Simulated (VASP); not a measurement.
# Na3MoClO4 (Na3MoClO4 (P4/nmm)) (P4/nmm) in VASP: single point with PBEsol

Aim: the single point of Na3MoClO4 (Na3MoClO4 (P4/nmm)) with PBEsol.

Program: VASP 6.6.1. These are calculated values, not measurements. Logs are shortened: lines on timing, memory, paths and dates and some standing lists are left out, and cuts for length are marked.

**1. The cell of the first run**

Symmetry: P4/nmm, No. 129, tetragonal system. The conventional cell has a = 7.482 Å, b = 7.482 Å, c = 5.317 Å, α = 90.00°, β = 90.00°, γ = 90.00°. Na (site symmetry 2/m) has 4 O at 2.50 Å and 2 Cl at 2.77 Å and 2 Na at 3.27 Å within 3.3 Å. Within 3.1 Å of Na (site symmetry 4mm) lie 4 O at 2.35 Å and 2 Cl at 2.58 to 2.74 Å. Within 2.4 Å of Mo (site symmetry -4m2) lie 4 O at 1.77 Å. Within 3.4 Å of Cl (site symmetry 4mm) lie 6 Na at 2.58 to 2.77 Å and 4 O at 3.35 Å. Within 2.4 Å of O (site symmetry m) lie 1 Mo at 1.77 Å and 1 Na at 2.35 Å.

**2. Single point, PBEsol**

The input, INCAR:

```
PREC = Accurate ; ENCUT = 520
EDIFF = 1E-6 ; ISMEAR = -1
SIGMA = 0.01 ; LREAL = Auto
LASPH = True ; NELM = 60
ALGO = Normal ; ISIF = 2
LWAVE = False ; LCHARG = False
GGA = PS ; NBANDS = 156
```

The input, KPOINTS:

```
Automatic mesh
0
Gamma
  1 1 1
  0.25 0.25 0.25
```

The input, POSCAR:

```
Na3MoClO4
1.0
    0.0000000000      7.4819248741      5.3173625575
    7.4819248741      0.0000000000      5.3173625575
    7.4819248741      7.4819248741      0.0000000000
Na Mo Cl O
12 4 4 16
Direct
    0.0000000000      0.0000000000      0.7500000000
    0.5000000000      0.5000000000      0.2500000000
    0.2500000000      0.7500000000      0.0000000000
    0.7500000000      0.2500000000      0.5000000000
    0.0000000000      0.0000000000      0.2500000000
    0.5000000000      0.5000000000      0.7500000000
    0.2500000000      0.7500000000      0.5000000000
    0.7500000000      0.2500000000      0.0000000000
    0.0689237086      0.5689237086      0.9310762914
    0.5689237086      0.0689237086      0.4310762914
    0.4310762914      0.9310762914      0.0689237086
    0.9310762914      0.4310762914      0.5689237086
    0.2500000000      0.2500000000      0.7500000000
    0.7500000000      0.7500000000      0.2500000000
    0.2500000000      0.2500000000      0.2500000000
    0.7500000000      0.7500000000      0.7500000000
    0.3264323636      0.8264323636      0.6735676364
    0.8264323636      0.3264323636      0.1735676364
    0.1735676364      0.6735676364      0.3264323636
    0.6735676364      0.1735676364      0.8264323636
    0.4447388368      0.2551345058      0.5552611632
    0.9447388368      0.7551345058      0.0552611632
    0.2551345058      0.4447388368      0.0552611632
    0.7551345058      0.9447388368      0.5552611632
    0.2551345058      0.4447388368      0.7448654942
    0.7551345058      0.9447388368      0.2448654942
    0.4447388368      0.2551345058      0.2448654942
    0.9447388368      0.7551345058      0.7448654942
    0.2448654942      0.0552611632      0.2551345058
    0.7448654942      0.5552611632      0.7551345058
    0.2448654942      0.0552611632      0.9447388368
    0.7448654942      0.5552611632      0.4447388368
    0.0552611632      0.2448654942      0.4447388368
    0.5552611632      0.7448654942      0.9447388368
    0.0552611632      0.2448654942      0.7551345058
    0.5552611632      0.7448654942      0.2551345058
```

Potentials or basis: VASP PAW PBE potentials, release 64 (Na_pv, Mo_sv, Cl, O).

Command:

```console
$ cat potpaw_PBE.64/Na_pv/POTCAR potpaw_PBE.64/Mo_sv/POTCAR potpaw_PBE.64/Cl/POTCAR potpaw_PBE.64/O/POTCAR > POTCAR
$ mpirun -np 1 vasp_std > vasp.out
```

OUTCAR:

```text
PREC = Accurate
   ENCUT = 520
   EDIFF = 1E-6
   ISMEAR = -1
   LREAL = Auto
   LASPH = True
   NELM = 60
   ISIF = 2
   GGA = PS

 ion  position               nearest neighbor table
   1  0.000  0.000  0.750-
   2  0.500  0.500  0.250-
   3  0.250  0.750  0.000-
   4  0.750  0.250  0.500-
   5  0.000  0.000  0.250-
   6  0.500  0.500  0.750-
   7  0.250  0.750  0.500-
   8  0.750  0.250  0.000-
   9  0.069  0.569  0.931-  22 2.35  23 2.35  25 2.35  28 2.35  18 2.58
  10  0.569  0.069  0.431-  21 2.35  24 2.35  26 2.35  27 2.35  17 2.58
  11  0.431  0.931  0.069-  29 2.35  31 2.35  34 2.35  36 2.35  20 2.58
  12  0.931  0.431  0.569-  30 2.35  32 2.35  33 2.35  35 2.35  19 2.58
  13  0.250  0.250  0.750-  21 1.77  25 1.77  31 1.77  35 1.77
  14  0.750  0.750  0.250-  22 1.77  26 1.77  32 1.77  36 1.77
  15  0.250  0.250  0.250-  23 1.77  27 1.77  29 1.77  33 1.77
  16  0.750  0.750  0.750-  24 1.77  28 1.77  30 1.77  34 1.77
  17  0.326  0.826  0.674-  10 2.58
  18  0.826  0.326  0.174-   9 2.58
  19  0.174  0.674  0.326-  12 2.58
  20  0.674  0.174  0.826-  11 2.58
  21  0.445  0.255  0.555-  13 1.77  10 2.35
  22  0.945  0.755  0.055-  14 1.77   9 2.35
  23  0.255  0.445  0.055-  15 1.77   9 2.35
  24  0.755  0.945  0.555-  16 1.77  10 2.35
  25  0.255  0.445  0.745-  13 1.77   9 2.35
  26  0.755  0.945  0.245-  14 1.77  10 2.35
[... 8 lines left out ...]
  35  0.055  0.245  0.755-  13 1.77  12 2.35
  36  0.555  0.745  0.255-  14 1.77  11 2.35

  LATTYP: Found a body centered tetragonal cell.
 ALAT       =    10.5810396296
 C/A-ratio  =     1.0050737439

  Lattice vectors:

 A1 = (   0.0000000000,  -7.4819248741,  -5.3173625575)
 A2 = (   0.0000000000,   7.4819248741,  -5.3173625575)
 A3 = (   7.4819248741,   0.0000000000,   5.3173625575)

Analysis of symmetry for initial positions (statically):
=====================================================================
 Subroutine PRICEL returns following result:

  LATTYP: Found a simple tetragonal cell.
 ALAT       =     7.4819248741
 C/A-ratio  =     0.7106944599

  Lattice vectors:

 A1 = (   7.4819248741,   0.0000000000,   0.0000000000)
 A2 = (   0.0000000000,   7.4819248741,   0.0000000000)
 A3 = (   0.0000000000,   0.0000000000,   5.3173625575)

   2 primitive cells build up your supercell.

 Routine SETGRP: Setting up the symmetry group for a
 body centered tetragonal supercell.

 Subroutine GETGRP returns: Found 16 space group operations
 (whereof  8 operations were pure point group operations)
 out of a pool of 16 trial point group operations.

The static configuration has the point symmetry D_2d.
 The point group associated with its full space group is D_4h.

Analysis of symmetry for dynamics (positions and initial velocities):
=====================================================================
 Subroutine PRICEL returns following result:

  LATTYP: Found a simple tetragonal cell.
 ALAT       =     7.4819248741
 C/A-ratio  =     0.7106944599

  Lattice vectors:

 A1 = (   7.4819248741,   0.0000000000,   0.0000000000)
 A2 = (   0.0000000000,   7.4819248741,   0.0000000000)
 A3 = (   0.0000000000,   0.0000000000,   5.3173625575)

   2 primitive cells build up your supercell.

 Routine SETGRP: Setting up the symmetry group for a
 body centered tetragonal supercell.

 Subroutine GETGRP returns: Found 16 space group operations
 (whereof  8 operations were pure point group operations)
 out of a pool of 16 trial point group operations.

The dynamic configuration has the point symmetry D_2d.
 The point group associated with its full space group is D_4h.

 Subroutine INISYM returns: Found 16 space group operations
 (whereof  8 operations are pure point group operations),
 and found     2 'primitive' translations

----------------------------------------------------------------------------------------

                                     Primitive cell

  volume of cell :     297.6617

  direct lattice vectors                    reciprocal lattice vectors
     7.481924874  0.000000000  0.000000000     0.133655445  0.000000000  0.000000000
     0.000000000  7.481924874  0.000000000     0.000000000  0.133655445  0.000000000
     0.000000000  0.000000000  5.317362558     0.000000000  0.000000000  0.188063159

  length of vectors
     7.481924874  7.481924874  5.317362558     0.133655445  0.133655445  0.188063159

  position of ions in fractional coordinates (direct lattice)
     0.750000000  0.750000000  0.000000000
     0.750000000  0.250000000  1.000000000
     0.250000000  0.250000000  0.000000000
     0.250000000  0.750000000  1.000000000
     0.500000000  0.000000000  0.637847417
     0.000000000  0.500000000  0.362152583
[... 10 lines left out ...]
     0.689604331  0.500000000  0.300126657
     0.000000000  0.810395669  0.300126657

  ion indices of the primitive-cell ions
   primitive index   ion index
                 1           1
                 2           3
                 3           5
                 4           7
                 5           9
                 6          12
[... 10 lines left out ...]
                17          33
                18          35

----------------------------------------------------------------------------------------

 KPOINTS: Automatic mesh

Automatic generation of k-mesh.
 Grid dimensions read from file:
 generate k-points for:    1    1    1

 Generating k-lattice:

  Cartesian coordinates                     Fractional coordinates (reciprocal lattice)
    -0.066827723  0.066827723  0.094031579     1.000000000 -0.000000000  0.000000000
     0.066827723 -0.066827723  0.094031579    -0.000000000  1.000000000  0.000000000
     0.066827723  0.066827723 -0.094031579     0.000000000  0.000000000  1.000000000

  Length of vectors
     0.133318517  0.133318517  0.133318517

  Shift w.r.t. Gamma in fractional coordinates (k-lattice)
     0.250000000  0.250000000  0.250000000

 Subroutine IBZKPT returns following result:
 ===========================================

 Found      1 irreducible k-points:

 Following reciprocal coordinates:
            Coordinates               Weight
  0.250000  0.250000  0.250000      8.000000
   k-points           NKPTS =      1   k-points in BZ     NKDIM =      1   number of bands    NBANDS=    156
   number of dos      NEDOS =    301   number of ions     NIONS =     36
   total plane-waves  NPLWV = 392000
   dimension x,y,z NGX =    70 NGY =   70 NGZ =   80
   dimension x,y,z NGXF=   140 NGYF=  140 NGZF=  160
   ions per type =              12   4   4  16
   NGX,Y,Z   is equivalent  to a cutoff of  12.68, 12.68, 12.57 a.u.
   NGXF,Y,Z  is equivalent  to a cutoff of  25.36, 25.36, 25.14 a.u.
 SYSTEM =  unknown system
   PREC   = accura    normal or accurate (medium, high low for compatibility)
   ISTART =      0    job   : 0-new  1-cont  2-samecut
   ICHARG =      2    charge: 1-file 2-atom 10-const
   ISPIN  =      1    spin polarized calculation?
   LNONCOLLINEAR =      F non collinear calculations
   LSORBIT =      F    spin-orbit coupling
   LASPH  =      T    aspherical Exc in radial PAW
   ENCUT  =  520.0 eV  38.22 Ry    6.18 a.u.  17.07 17.07 19.67*2*pi/ulx,y,z
   NELM   =     60;   NELMIN=  2; NELMDL= -5     # of ELM steps
   EDIFF  = 0.1E-05   stopping-criterion for ELM
   LREAL  =      T    real-space projection
   EDIFFG = 0.1E-04   stopping-criterion for IOM
   NSW    =      0    number of steps for IOM
   IBRION =     -1    ionic relax: 0-MD 1-quasi-New 2-CG
   NFREE  =      0    steps in history (QN), initial steepest desc. (CG)
   ISIF   =      2    stress and relaxation
   ISYM   =      2    0-nonsym 1-usesym 2-fastsym
   POTIM  = 0.5000    time-step for ionic-motion
   TEBEG  =    0.0;   TEEND  =   0.0 temperature during run
   PSTRESS=    0.0 pullay stress
   NELECT =     264.0000    total number of electrons
   NUPDOWN=      -1.0000    fix difference up-down
   EMIN   =  10.00;   EMAX   =-10.00  energy-range for DOS
   EFERMI =   0.00;   METHOD = LEGACY
   ISMEAR =    -1;   SIGMA  =   0.01  broadening in eV -4-tet -1-fermi 0-gaus
   EFERMI_NEDOS =   21; number of points for ismear=-14 and -15
   IALGO  =     38    algorithm
   IMIX   =      4    mixing-type and parameters
     AMIX     =   0.40;   BMIX     =  1.00
     AMIX_MAG =   1.60;   BMIX_MAG =  1.00
  volume/ion in A,a.u.               =      16.54       111.60
  Fermi-wavevector in a.u.,A,eV,Ry     =   1.248414  2.359160 21.205176  1.558536
  Thomas-Fermi vector in A             =   2.382501
   LORBIT       =      0    0 simple, 1 ext, 2 COOP (PROOUT), +10 PAW based schemes
   GGA     = PS    functional components
   LHFCALC =     F    Hartree Fock is set to
   AEXX    =    0.0000 exact exchange contribution
   IVDW    =     0    specifies the selected vdW correction
   LEPSILON=     F    determine dielectric tensor
   LRPA    =     F    only Hartree local field effects (RPA)
 non-spin polarized calculation
  energy-cutoff  :      520.00
  volume of cell :      595.32
 maximum number of plane-waves:     16027
 NGX is ok and might be reduce to    70
   NGX = 35   NGY = 35   NGZ = 39

 number of electron     264.0000012 magnetization

 Free energy of the ion-electron system (eV)
  ---------------------------------------------------
  ext. energy  EPLUGINS =         0.00000000
  ---------------------------------------------------
  free energy    TOTEN  =      -227.83690448 eV

  energy without entropy =     -227.83690448  energy(sigma->0) =     -227.83690448

 E-fermi :  -0.0762     XC(G=0):  -8.9231

 val. band max:       -0.3704682341   @ k =   0.2500   0.2500   0.2500
 cond. band min:       4.0869055290   @ k =   0.2500   0.2500   0.2500
 fundamental gap:      4.4573737631
 Fermi energy:        -0.0761891808

 k-point     1 :       0.2500    0.2500    0.2500
  band No.  band energies     occupation
      1     -60.3880      2.00000
      2     -60.3880      2.00000
      3     -60.3880      2.00000
      4     -60.3880      2.00000
      5     -34.7962      2.00000
      6     -34.7962      2.00000
[... 136 lines left out ...]
    143       5.8431      0.00000
    144       5.8624      0.00000
 [bands above 144 left out]

------------------------ aborting loop because EDIFF is reached ----------------------------------------

  FORCE on cell =-STRESS in cart. coord.  units (eV):
  Direction    XX          YY          ZZ          XY          YZ          ZX
  --------------------------------------------------------------------------------------
  -------------------------------------------------------------------------------------
  Total        1.1771787      1.1771787      0.5218205      0.0000000     -0.0000000      0.0000000
  in kB        3.1681082      3.1681082      1.4043611      0.0000000     -0.0000000      0.0000000
  external PRESSURE =       2.5801925 kB  Pullay stress =       0.0000000 kB

 VOLUME and BASIS-vectors are now :
 -----------------------------------------------------------------------------
  energy-cutoff  :      520.00
  volume of cell :      595.32
      direct lattice vectors                 reciprocal lattice vectors
     0.000000000  7.481924874  5.317362558    -0.066827723  0.066827723  0.094031579
     7.481924874  0.000000000  5.317362558     0.066827723 -0.066827723  0.094031579
     7.481924874  7.481924874  0.000000000     0.066827723  0.066827723 -0.094031579

 POSITION                                       TOTAL-FORCE (eV/Angst)
 -----------------------------------------------------------------------------------
      5.61144      5.61144      0.00000         0.000000      0.000000     -0.000000
      5.61144      5.61144      5.31736        -0.000000      0.000000     -0.000000
      5.61144      1.87048      5.31736         0.000000      0.000000     -0.000000
      5.61144      9.35241      5.31736         0.000000      0.000000     -0.000000
      1.87048      1.87048      0.00000         0.000000      0.000000     -0.000000
      9.35241      9.35241      5.31736         0.000000      0.000000     -0.000000
[... 28 lines left out ...]
      7.48192      6.06332      1.59588         0.000000     -0.056364     -0.014550
      7.48192      6.06332      6.91324         0.000000     -0.056364     -0.014550
 -----------------------------------------------------------------------------------
    total drift:                               -0.000000      0.000000     -0.000000

  FREE ENERGIE OF THE ION-ELECTRON SYSTEM (eV)
  ---------------------------------------------------
  free  energy   TOTEN  =      -227.8369044828 eV

  energy  without entropy=     -227.8369044828  energy(sigma->0) =     -227.83690448
```

It took 6.8 min on 1 thread of AMD EPYC 9R45 (Zen 5), shared host; peak memory 0.76 GiB.

Results:

* Free energy: -227.8369 eV
* Pressure: 0.3 GPa
* Largest force: 0.058 eV/Å
* Band gap on the k mesh: 4.46 eV

Forces in eV/Å, atoms in the order of the input:
```
Na   0.000  0.000  0.000
Na   0.000  0.000  0.000
Na   0.000  0.000  0.000
Na   0.000  0.000  0.000
Na   0.000  0.000  0.000
Na   0.000  0.000  0.000
Na   0.000  0.000  0.000
Na   0.000  0.000  0.000
Na   0.000  0.000  0.011
Na   0.000  0.000  0.011
Na   0.000  0.000 -0.011
Na   0.000  0.000 -0.011
Mo   0.000  0.000  0.000
Mo   0.000  0.000  0.000
Mo   0.000  0.000  0.000
Mo   0.000  0.000  0.000
Cl   0.000  0.000  0.034
Cl   0.000  0.000  0.034
Cl   0.000  0.000 -0.034
Cl   0.000  0.000 -0.034
O   -0.056  0.000  0.015
O   -0.056  0.000  0.015
O    0.000 -0.056  0.015
O    0.000 -0.056  0.015
O    0.056  0.000  0.015
O    0.056  0.000  0.015
O    0.000  0.056  0.015
O    0.000  0.056  0.015
O   -0.056  0.000 -0.015
O   -0.056  0.000 -0.015
O    0.000  0.056 -0.015
O    0.000  0.056 -0.015
O    0.056  0.000 -0.015
O    0.056  0.000 -0.015
O    0.000 -0.056 -0.015
O    0.000 -0.056 -0.015
```

Caveat: the k points lie up to 0.84 Å⁻¹ apart; the PAW data sets were made with another functional, which shifts forces and pressure a little. PBEsol gaps usually lie below the measured ones, often by a third to a half.
